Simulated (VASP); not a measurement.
# Re2C (P6_3/mmc) in VASP: a series of runs

Runs on Re2C. Level: PBEsol. Tasks: single point, relaxation of shape and atoms at fixed volume.

All numbers are computed with VASP 6.6.1; they aren't measurements. Logs are shortened: lines on timing, memory, paths and dates and some standing lists are left out, and cuts for length are marked.

### Step 1. The cell of the first run

Symmetry: P6_3/mmc, No. 194, hexagonal system. The conventional cell has a = 2.866 Å, b = 2.866 Å, c = 9.900 Å, α = 90.00°, β = 90.00°, γ = 120.00°. Within 2.9 Å of Re (site symmetry 3m) lie 3 C at 2.17 Å and 10 Re at 2.71 to 2.87 Å. Within 2.9 Å of C (site symmetry -6m2) lie 6 Re at 2.17 Å and 6 C at 2.87 Å.

### Step 2. Single point, PBEsol (11.73 Å³/atom)

INCAR reads:

```
SYSTEM = Re2C
PREC = Accurate
ENCUT = 520
EDIFF = 1E-7
ISMEAR = 0
SIGMA = 0.1
LREAL = .False.
LASPH = .True.
NELM = 60
ALGO = Normal
ISIF = 2
LWAVE = .False.
LCHARG = .False.
GGA = PS
NBANDS = 27
```

KPOINTS reads:

```
Automatic mesh
0
Gamma
  12 12 4
  0 0 0
```

POSCAR reads:

```
Re2C
1.0
    2.8655496949      0.0000000000      0.0000000000
   -1.4327748474      2.4816388316      0.0000000000
    0.0000000000      0.0000000000      9.8997817705
Re C
4 2
Direct
    0.3333333333      0.6666666667      0.6085117088
    0.6666666667      0.3333333333      0.1085117088
    0.6666666667      0.3333333333      0.3914882912
    0.3333333333      0.6666666667      0.8914882912
    0.3333333333      0.6666666667      0.2500000000
    0.6666666667      0.3333333333      0.7500000000
```

Potentials or basis: VASP PAW PBE potentials, release 64 (Re, C).

The run is started by

```bash
$ cat potpaw_PBE.64/Re/POTCAR potpaw_PBE.64/C/POTCAR > POTCAR
$ mpirun -np 1 vasp_std > vasp.out
```

OUTCAR:

```text
SYSTEM = Re2C
   PREC = Accurate
   ENCUT = 520
   EDIFF = 1E-7
   ISMEAR = 0
   LREAL = .False.
   LASPH = .True.
   NELM = 60
   ISIF = 2
   GGA = PS

 ion  position               nearest neighbor table
   1  0.333  0.667  0.609-   6 2.17   6 2.17   6 2.17   3 2.71   3 2.71   3 2.71   4 2.80
   2  0.667  0.333  0.109-   5 2.17   5 2.17   5 2.17   4 2.71   4 2.71   4 2.71   3 2.80
   3  0.667  0.333  0.391-   5 2.17   5 2.17   5 2.17   1 2.71   1 2.71   1 2.71   2 2.80
   4  0.333  0.667  0.891-   6 2.17   6 2.17   6 2.17   2 2.71   2 2.71   2 2.71   1 2.80
   5  0.333  0.667  0.250-   2 2.17   3 2.17   2 2.17   3 2.17   2 2.17   3 2.17
   6  0.667  0.333  0.750-   1 2.17   4 2.17   1 2.17   4 2.17   1 2.17   4 2.17

  LATTYP: Found a hexagonal cell.
 ALAT       =     2.8655496949
 C/A-ratio  =     3.4547583621

  Lattice vectors:

 A1 = (   2.8655496949,   0.0000000000,   0.0000000000)
 A2 = (  -1.4327748474,   2.4816388316,   0.0000000000)
 A3 = (   0.0000000000,   0.0000000000,   9.8997817705)

Analysis of symmetry for initial positions (statically):
=====================================================================
 Subroutine PRICEL returns:
 Original cell was already a primitive cell.

 Routine SETGRP: Setting up the symmetry group for a
 hexagonal supercell.

 Subroutine GETGRP returns: Found 24 space group operations
 (whereof 12 operations were pure point group operations)
 out of a pool of 24 trial point group operations.

The static configuration has the point symmetry D_3d.
 The point group associated with its full space group is D_6h.

Analysis of symmetry for dynamics (positions and initial velocities):
=====================================================================
 Subroutine PRICEL returns:
 Original cell was already a primitive cell.

 Routine SETGRP: Setting up the symmetry group for a
 hexagonal supercell.

 Subroutine GETGRP returns: Found 24 space group operations
 (whereof 12 operations were pure point group operations)
 out of a pool of 24 trial point group operations.

The dynamic configuration has the point symmetry D_3d.
 The point group associated with its full space group is D_6h.

 Subroutine INISYM returns: Found 24 space group operations
 (whereof 12 operations are pure point group operations),
[... 102 lines left out ...]
   ENCUT  =  520.0 eV  38.22 Ry    6.18 a.u.   5.33  5.33 18.41*2*pi/ulx,y,z
   NELM   =     60;   NELMIN=  2; NELMDL= -5     # of ELM steps
   EDIFF  = 0.1E-06   stopping-criterion for ELM
   LREAL  =      F    real-space projection
   EDIFFG = 0.1E-05   stopping-criterion for IOM
   NSW    =      0    number of steps for IOM
   IBRION =     -1    ionic relax: 0-MD 1-quasi-New 2-CG
   NFREE  =      0    steps in history (QN), initial steepest desc. (CG)
   ISIF   =      2    stress and relaxation
   ISYM   =      2    0-nonsym 1-usesym 2-fastsym
   POTIM  = 0.5000    time-step for ionic-motion
   TEBEG  =    0.0;   TEEND  =   0.0 temperature during run
   PSTRESS=    0.0 pullay stress
   NELECT =      36.0000    total number of electrons
   NUPDOWN=      -1.0000    fix difference up-down
   EMIN   =  10.00;   EMAX   =-10.00  energy-range for DOS
   EFERMI =   0.00;   METHOD = LEGACY
   ISMEAR =     0;   SIGMA  =   0.10  broadening in eV -4-tet -1-fermi 0-gaus
   EFERMI_NEDOS =   21; number of points for ismear=-14 and -15
   IALGO  =     38    algorithm
   IMIX   =      4    mixing-type and parameters
     AMIX     =   0.40;   BMIX     =  1.00
     AMIX_MAG =   1.60;   BMIX_MAG =  1.00
  volume/ion in A,a.u.               =      11.73        79.18
  Fermi-wavevector in a.u.,A,eV,Ry     =   1.309137  2.473909 23.318189  1.713839
  Thomas-Fermi vector in A             =   2.439756
   LORBIT       =      0    0 simple, 1 ext, 2 COOP (PROOUT), +10 PAW based schemes
   GGA     = PS    functional components
   LHFCALC =     F    Hartree Fock is set to
   AEXX    =    0.0000 exact exchange contribution
   IVDW    =     0    specifies the selected vdW correction
   LEPSILON=     F    determine dielectric tensor
   LRPA    =     F    only Hartree local field effects (RPA)
 non-spin polarized calculation
 Gauss-broadening in eV      SIGMA  =   0.10
  energy-cutoff  :      520.00
  volume of cell :       70.40
 maximum number of plane-waves:      1945
 NGX is ok and might be reduce to    24
   NGX = 11   NGY = 11   NGZ = 37

 number of electron      36.0000000 magnetization

 Free energy of the ion-electron system (eV)
  ---------------------------------------------------
  ext. energy  EPLUGINS =         0.00000000
  ---------------------------------------------------
  free energy    TOTEN  =       -73.26036753 eV

  energy without entropy =      -73.25562521  energy(sigma->0) =      -73.25799637

 E-fermi :   8.4503     XC(G=0): -13.7727

 val. band max:        8.4009689240   @ k =   0.2500   0.1667   0.0000
 cond. band min:       8.4529691970   @ k =   0.2500   0.2500   0.2500
 fundamental gap:      0.0520002730
 Fermi energy:         8.4503361473

 k-point     1 :       0.0000    0.0000    0.0000
  band No.  band energies     occupation
      1      -5.9370      2.00000
      2      -5.2940      2.00000
      3      -1.1122      2.00000
      4       0.1683      2.00000
      5       2.5792      2.00000
      6       3.0653      2.00000
[... 709 lines left out ...]
     26      12.9634      0.00000
     27      13.7750      0.00000

 [... further k-points ...]

------------------------ aborting loop because EDIFF is reached ----------------------------------------

  FORCE on cell =-STRESS in cart. coord.  units (eV):
  Direction    XX          YY          ZZ          XY          YZ          ZX
  --------------------------------------------------------------------------------------
  -------------------------------------------------------------------------------------
  Total       -4.6094912     -4.6094912     -4.5056430     -0.0000000      0.0000000      0.0000000
  in kB     -104.9038516   -104.9038516   -102.5404499     -0.0000000      0.0000000      0.0000000
  external PRESSURE =    -104.1160510 kB  Pullay stress =       0.0000000 kB

 VOLUME and BASIS-vectors are now :
 -----------------------------------------------------------------------------
  energy-cutoff  :      520.00
  volume of cell :       70.40
      direct lattice vectors                 reciprocal lattice vectors
     2.865549695  0.000000000  0.000000000     0.348973184  0.201479762  0.000000000
    -1.432774847  2.481638832  0.000000000     0.000000000  0.402959523  0.000000000
     0.000000000  0.000000000  9.899781771     0.000000000  0.000000000  0.101012328

 POSITION                                       TOTAL-FORCE (eV/Angst)
 -----------------------------------------------------------------------------------
     -0.00000      1.65443      6.02413         0.000000     -0.000000     -0.144600
      1.43277      0.82721      1.07424        -0.000000      0.000000     -0.144600
      1.43277      0.82721      3.87565        -0.000000      0.000000      0.144600
     -0.00000      1.65443      8.82554         0.000000     -0.000000      0.144600
     -0.00000      1.65443      2.47495        -0.000000      0.000000      0.000000
      1.43277      0.82721      7.42484        -0.000000     -0.000000      0.000000
 -----------------------------------------------------------------------------------
    total drift:                                0.000000     -0.000000      0.000000

  FREE ENERGIE OF THE ION-ELECTRON SYSTEM (eV)
  ---------------------------------------------------
  free  energy   TOTEN  =       -73.2603675314 eV

  energy  without entropy=      -73.2556252107  energy(sigma->0) =      -73.25799637
```

It took 2.9 min on 1 thread of Oxide Virtual Turin-like, shared host; peak memory 0.22 GiB.

What came out:

* Free energy: -73.2604 eV
* Pressure: -10.4 GPa
* Largest force: 0.145 eV/Å
* Band gap on the k mesh: zero (bands 18 and 19 overlap by 3.15 eV)

Forces on the atoms (eV/Å):
```
Re   0.000  0.000 -0.145
Re   0.000  0.000 -0.145
Re   0.000  0.000  0.145
Re   0.000  0.000  0.145
C    0.000  0.000  0.000
C    0.000  0.000  0.000
```

Levels at points of the mesh, in eV from the Fermi level:
| k point | band 14 | band 15 | band 16 | band 17 | band 18 | band 19 | band 20 | band 21 | band 22 | band 23 |
| --- | --- | --- | --- | --- | --- | --- | --- | --- | --- | --- |
| (0.00, 0.00, 0.00) | -1.95 | -1.95 | -1.84 | -1.84 | -1.82 | 0.36 | 0.36 | 0.41 | 0.52 | 0.52 |
| (0.50, 0.00, 0.00) | -1.60 | -1.38 | -0.99 | -0.17 | 1.79 | 1.97 | 2.67 | 2.94 | 3.18 | 3.22 |
| (0.00, 0.00, 0.50) | -2.06 | -2.06 | -2.06 | -1.08 | -1.08 | -1.08 | -1.08 | 1.03 | 1.03 | 1.84 |
| (0.50, 0.00, 0.50) | -2.55 | -0.67 | -0.67 | -0.14 | -0.14 | 2.54 | 2.54 | 3.06 | 3.06 | 3.59 |

Caveat: the cell stands under tension; the PAW data sets were made with another functional, which shifts forces and pressure a little; spin-orbit coupling is left out, which moves the levels of the heavy elements.

### Step 3. Single point, PBEsol (12.08 Å³/atom)

This run uses another cell than the first one, of 12.08 Å³/atom.

INCAR reads:

```
PREC = Accurate ; ENCUT = 520
EDIFF = 1E-7 ; ISMEAR = 0
SIGMA = 0.1 ; LREAL = F
LASPH = T ; NELM = 60
ALGO = Normal ; ISIF = 2
LWAVE = F ; LCHARG = T
GGA = PS ; LELF = T
LVHAR = T ; NBANDS = 27
```

KPOINTS reads:

```
regular mesh
0
Gamma
  12 12 4
```

POSCAR reads:

```
Re2C
1.0
    2.8957995233      0.0000000000      0.0000000000
   -1.4478997617      2.5078359515      0.0000000000
    0.0000000000      0.0000000000      9.9763842049
Re C
4 2
Direct
    0.3333333333      0.6666666667      0.6086711691
    0.6666666667      0.3333333333      0.1086711691
    0.6666666667      0.3333333333      0.3913288309
    0.3333333333      0.6666666667      0.8913288309
    0.3333333333      0.6666666667      0.2500000000
    0.6666666667      0.3333333333      0.7500000000
```

Potentials or basis: VASP PAW PBE potentials, release 64 (Re, C).

The run is started by

```bash
$ cat potpaw_PBE.64/Re/POTCAR potpaw_PBE.64/C/POTCAR > POTCAR
$ mpirun -np 1 vasp_std > vasp.out
```

It took 4.7 min on 1 thread of Oxide Virtual Turin-like, shared host; peak memory 0.22 GiB.

The run converged. Its results:

```
Free energy            : -73.0594 eV
Pressure               : -20.8 GPa
Largest force          : 0.125 eV/Å
Band gap on the k mesh : zero (bands 18 and 19 overlap by 2.99 eV)
```

Forces on the atoms (eV/Å):
```
Re   0.000  0.000 -0.125
Re   0.000  0.000 -0.125
Re   0.000  0.000  0.125
Re   0.000  0.000  0.125
C    0.000  0.000  0.000
C    0.000  0.000  0.000
```

Stress tensor (GPa, compression positive):
```
-20.85   0.00   0.00
  0.00 -20.85   0.00
  0.00   0.00 -20.67
```

Levels at points of the mesh, in eV from the Fermi level:
| k point | band 16 | band 17 | band 18 | band 19 | band 20 | band 21 |
| --- | --- | --- | --- | --- | --- | --- |
| (0.00, 0.00, 0.00) | -1.77 | -1.76 | -1.76 | 0.34 | 0.34 | 0.47 |
| (0.50, 0.00, 0.00) | -0.97 | -0.16 | 1.70 | 1.89 | 2.53 | 2.79 |
| (0.00, 0.00, 0.50) | -1.98 | -1.04 | -1.04 | -1.04 | -1.04 | 1.07 |
| (0.50, 0.00, 0.50) | -0.65 | -0.13 | -0.13 | 2.40 | 2.40 | 2.90 |

Caveat: the cell stands under tension; the PAW data sets were made with another functional, which shifts forces and pressure a little; spin-orbit coupling is left out, which moves the levels of the heavy elements.

### Step 4. Relaxation of shape and atoms at fixed volume, PBEsol (10.71 Å³/atom)

This run uses another cell than the first one, of 10.71 Å³/atom.

INCAR reads:

```
  PREC = Accurate
  ENCUT = 600
  EDIFF = 1E-7
  ISMEAR = 0
  SIGMA = 0.1
  LREAL = False
  LASPH = True
  NELM = 60
  ALGO = Fast
  ISIF = 4
  LWAVE = False
  LCHARG = False
  GGA = PS
  IBRION = 2
  NSW = 50
  EDIFFG = -0.01
```

KPOINTS reads:

```
Automatic mesh
0
Gamma
  12 12 4
```

POSCAR reads:

```
Re2C
1.0
    2.7743754603      0.0000000000      0.0000000000
   -1.3871877301      2.4026796282      0.0000000000
    0.0000000000      0.0000000000      9.6383273025
Re C
4 2
Direct
    0.3333333333      0.6666666667      0.6082375130
    0.6666666667      0.3333333333      0.1082375130
    0.6666666667      0.3333333333      0.3917624870
    0.3333333333      0.6666666667      0.8917624870
    0.3333333333      0.6666666667      0.2500000000
    0.6666666667      0.3333333333      0.7500000000
```

Potentials or basis: VASP PAW PBE potentials, release 64 (Re, C).

The run is started by

```bash
$ cat potpaw_PBE.64/Re/POTCAR potpaw_PBE.64/C/POTCAR > POTCAR
$ mpirun -np 1 vasp_std > vasp.out
```

OUTCAR:

```text
PREC = Accurate
   ENCUT = 600
   EDIFF = 1E-7
   ISMEAR = 0
   LREAL = False
   LASPH = True
   NELM = 60
   ISIF = 4
   GGA = PS
   IBRION = 2
   NSW = 50
   EDIFFG = -0.01

 ion  position               nearest neighbor table
   1  0.333  0.667  0.608-   6 2.11   6 2.11   6 2.11   3 2.63   3 2.63   3 2.63   4 2.73
   2  0.667  0.333  0.108-   5 2.11   5 2.11   5 2.11   4 2.63   4 2.63   4 2.63   3 2.73
   3  0.667  0.333  0.392-   5 2.11   5 2.11   5 2.11   1 2.63   1 2.63   1 2.63   2 2.73
   4  0.333  0.667  0.892-   6 2.11   6 2.11   6 2.11   2 2.63   2 2.63   2 2.63   1 2.73
   5  0.333  0.667  0.250-   2 2.11   3 2.11   2 2.11   3 2.11   2 2.11   3 2.11
   6  0.667  0.333  0.750-   1 2.11   4 2.11   1 2.11   4 2.11   1 2.11   4 2.11

  LATTYP: Found a hexagonal cell.
 ALAT       =     2.7743754603
 C/A-ratio  =     3.4740529681

  Lattice vectors:

 A1 = (   2.7743754603,   0.0000000000,   0.0000000000)
 A2 = (  -1.3871877301,   2.4026796282,   0.0000000000)
[... 398 lines left out ...]

 E-fermi :   9.7089     XC(G=0): -14.2724

 val. band max:        9.6753278460   @ k =   0.2500   0.2500   0.2500
 cond. band min:       9.7840835173   @ k =   0.2500  -0.0000   0.5000
 fundamental gap:      0.1087556714
 Fermi energy:         9.7088566905

 k-point     1 :       0.0000    0.0000    0.0000
  band No.  band energies     occupation
      1      -5.4681      2.00000
      2      -4.6895      2.00000
      3      -0.5739      2.00000
      4       0.6748      2.00000
      5       3.0560      2.00000
      6       3.9122      2.00000
[... 589 lines left out ...]
     21      11.6454      0.00000
     22      11.7360      0.00000

 [... further k-points ...]

------------------------ aborting loop because EDIFF is reached ----------------------------------------

  FORCE on cell =-STRESS in cart. coord.  units (eV):
  Direction    XX          YY          ZZ          XY          YZ          ZX
  --------------------------------------------------------------------------------------
  -------------------------------------------------------------------------------------
  Total       13.3856848     13.3856848     13.3971977      0.0000000      0.0000000      0.0000000
  in kB      333.8015942    333.8015942    334.0886945      0.0000000      0.0000000      0.0000000
  external PRESSURE =     333.8972943 kB  Pullay stress =       0.0000000 kB
[... 21 lines left out ...]
  FREE ENERGIE OF THE ION-ELECTRON SYSTEM (eV)
  ---------------------------------------------------
  free  energy   TOTEN  =       -72.8910414297 eV

  energy  without entropy=      -72.8868652870  energy(sigma->0) =      -72.88895336

 reached required accuracy - stopping structural energy minimisation
```

CONTCAR:

```text
Re2C
   1.00000000000000
     2.7715207750691393    0.0000000000042296   -0.0000000000000000
    -1.3857603874809583    2.4002073982600125    0.0000000000000000
    -0.0000000000000000    0.0000000000000000    9.6581926131977376
  Re              C
     4     2
Direct
     0.3333333332999970    0.6666666667000030    0.6077757727698175
     0.6666666667000030    0.3333333332999970    0.1077757727698175
     0.6666666667000030    0.3333333332999970    0.3922242272301825
     0.3333333332999970    0.6666666667000030    0.8922242272301825
     0.3333333332999970    0.6666666667000030    0.2500000000000000
     0.6666666667000030    0.3333333332999970    0.7500000000000000

  0.00000000E+00  0.00000000E+00  0.00000000E+00
  0.00000000E+00  0.00000000E+00  0.00000000E+00
  0.00000000E+00  0.00000000E+00  0.00000000E+00
  0.00000000E+00  0.00000000E+00  0.00000000E+00
  0.00000000E+00  0.00000000E+00  0.00000000E+00
  0.00000000E+00  0.00000000E+00  0.00000000E+00
```

Run time: 19 min. Hardware: 1 thread of Oxide Virtual Turin-like, shared host; peak memory 0.24 GiB.

What came out:

- Free energy: -72.8910 eV
- Energy gained by relaxing: 0.7 meV/atom
- Ionic steps: 6
- Pressure after relaxing: 33.4 GPa
- Band gap on the k mesh: zero (bands 18 and 19 overlap by 3.67 eV)

Forces on the atoms (eV/Å):
```
Re   0.000  0.000 -0.003
Re   0.000  0.000 -0.003
Re   0.000  0.000  0.003
Re   0.000  0.000  0.003
C    0.000  0.000  0.000
C    0.000  0.000  0.000
```

Step by step:
```csv
step,energy change (eV),largest force (eV/Å),pressure (GPa),volume (Å³)
1,0.0000,0.3239,33.73,64.25
2,0.0177,0.7752,32.85,64.25
3,-0.0041,0.0152,33.40,64.25
4,-0.0041,0.0077,33.41,64.25
5,-0.0041,0.0203,33.37,64.25
6,-0.0041,0.0029,33.39,64.25
```

Final structure:
```cif
data_structure
_symmetry_space_group_name_H-M 'P 1'
_symmetry_Int_Tables_number 1
_cell_length_a 2.7715
_cell_length_b 2.7715
_cell_length_c 9.6582
_cell_angle_alpha 90.000
_cell_angle_beta 90.000
_cell_angle_gamma 120.000
_cell_volume 64.25
loop_
_atom_site_label
_atom_site_type_symbol
_atom_site_fract_x
_atom_site_fract_y
_atom_site_fract_z
_atom_site_occupancy
Re1 Re 0.33333 0.66667 0.60778 1
Re2 Re 0.66667 0.33333 0.10778 1
Re3 Re 0.66667 0.33333 0.39222 1
Re4 Re 0.33333 0.66667 0.89222 1
C1 C 0.33333 0.66667 0.25000 1
C2 C 0.66667 0.33333 0.75000 1
```

Levels at points of the mesh, in eV from the Fermi level:
```csv
k point,band 14,band 15,band 16,band 17,band 18,band 19,band 20,band 21,band 22
"(0.00, 0.00, 0.00)",-2.18,-2.18,-2.12,-2.12,-1.95,0.15,0.45,0.46,0.61
"(0.50, 0.00, 0.00)",-1.67,-1.61,-1.02,-0.17,2.09,2.27,3.16,3.49,3.55
"(0.00, 0.00, 0.50)",-2.37,-2.37,-2.37,-1.20,-1.20,-1.20,-1.20,0.85,0.85
"(0.50, 0.00, 0.50)",-2.73,-0.72,-0.72,-0.18,-0.18,3.01,3.01,3.63,3.67
```

Caveat: the PAW data sets were made with another functional, which shifts forces and pressure a little; spin-orbit coupling is left out, which moves the levels of the heavy elements.

[end of part 1 of 2]

The gap in the log of VASP goes by the Fermi energy; the results here count the filled bands.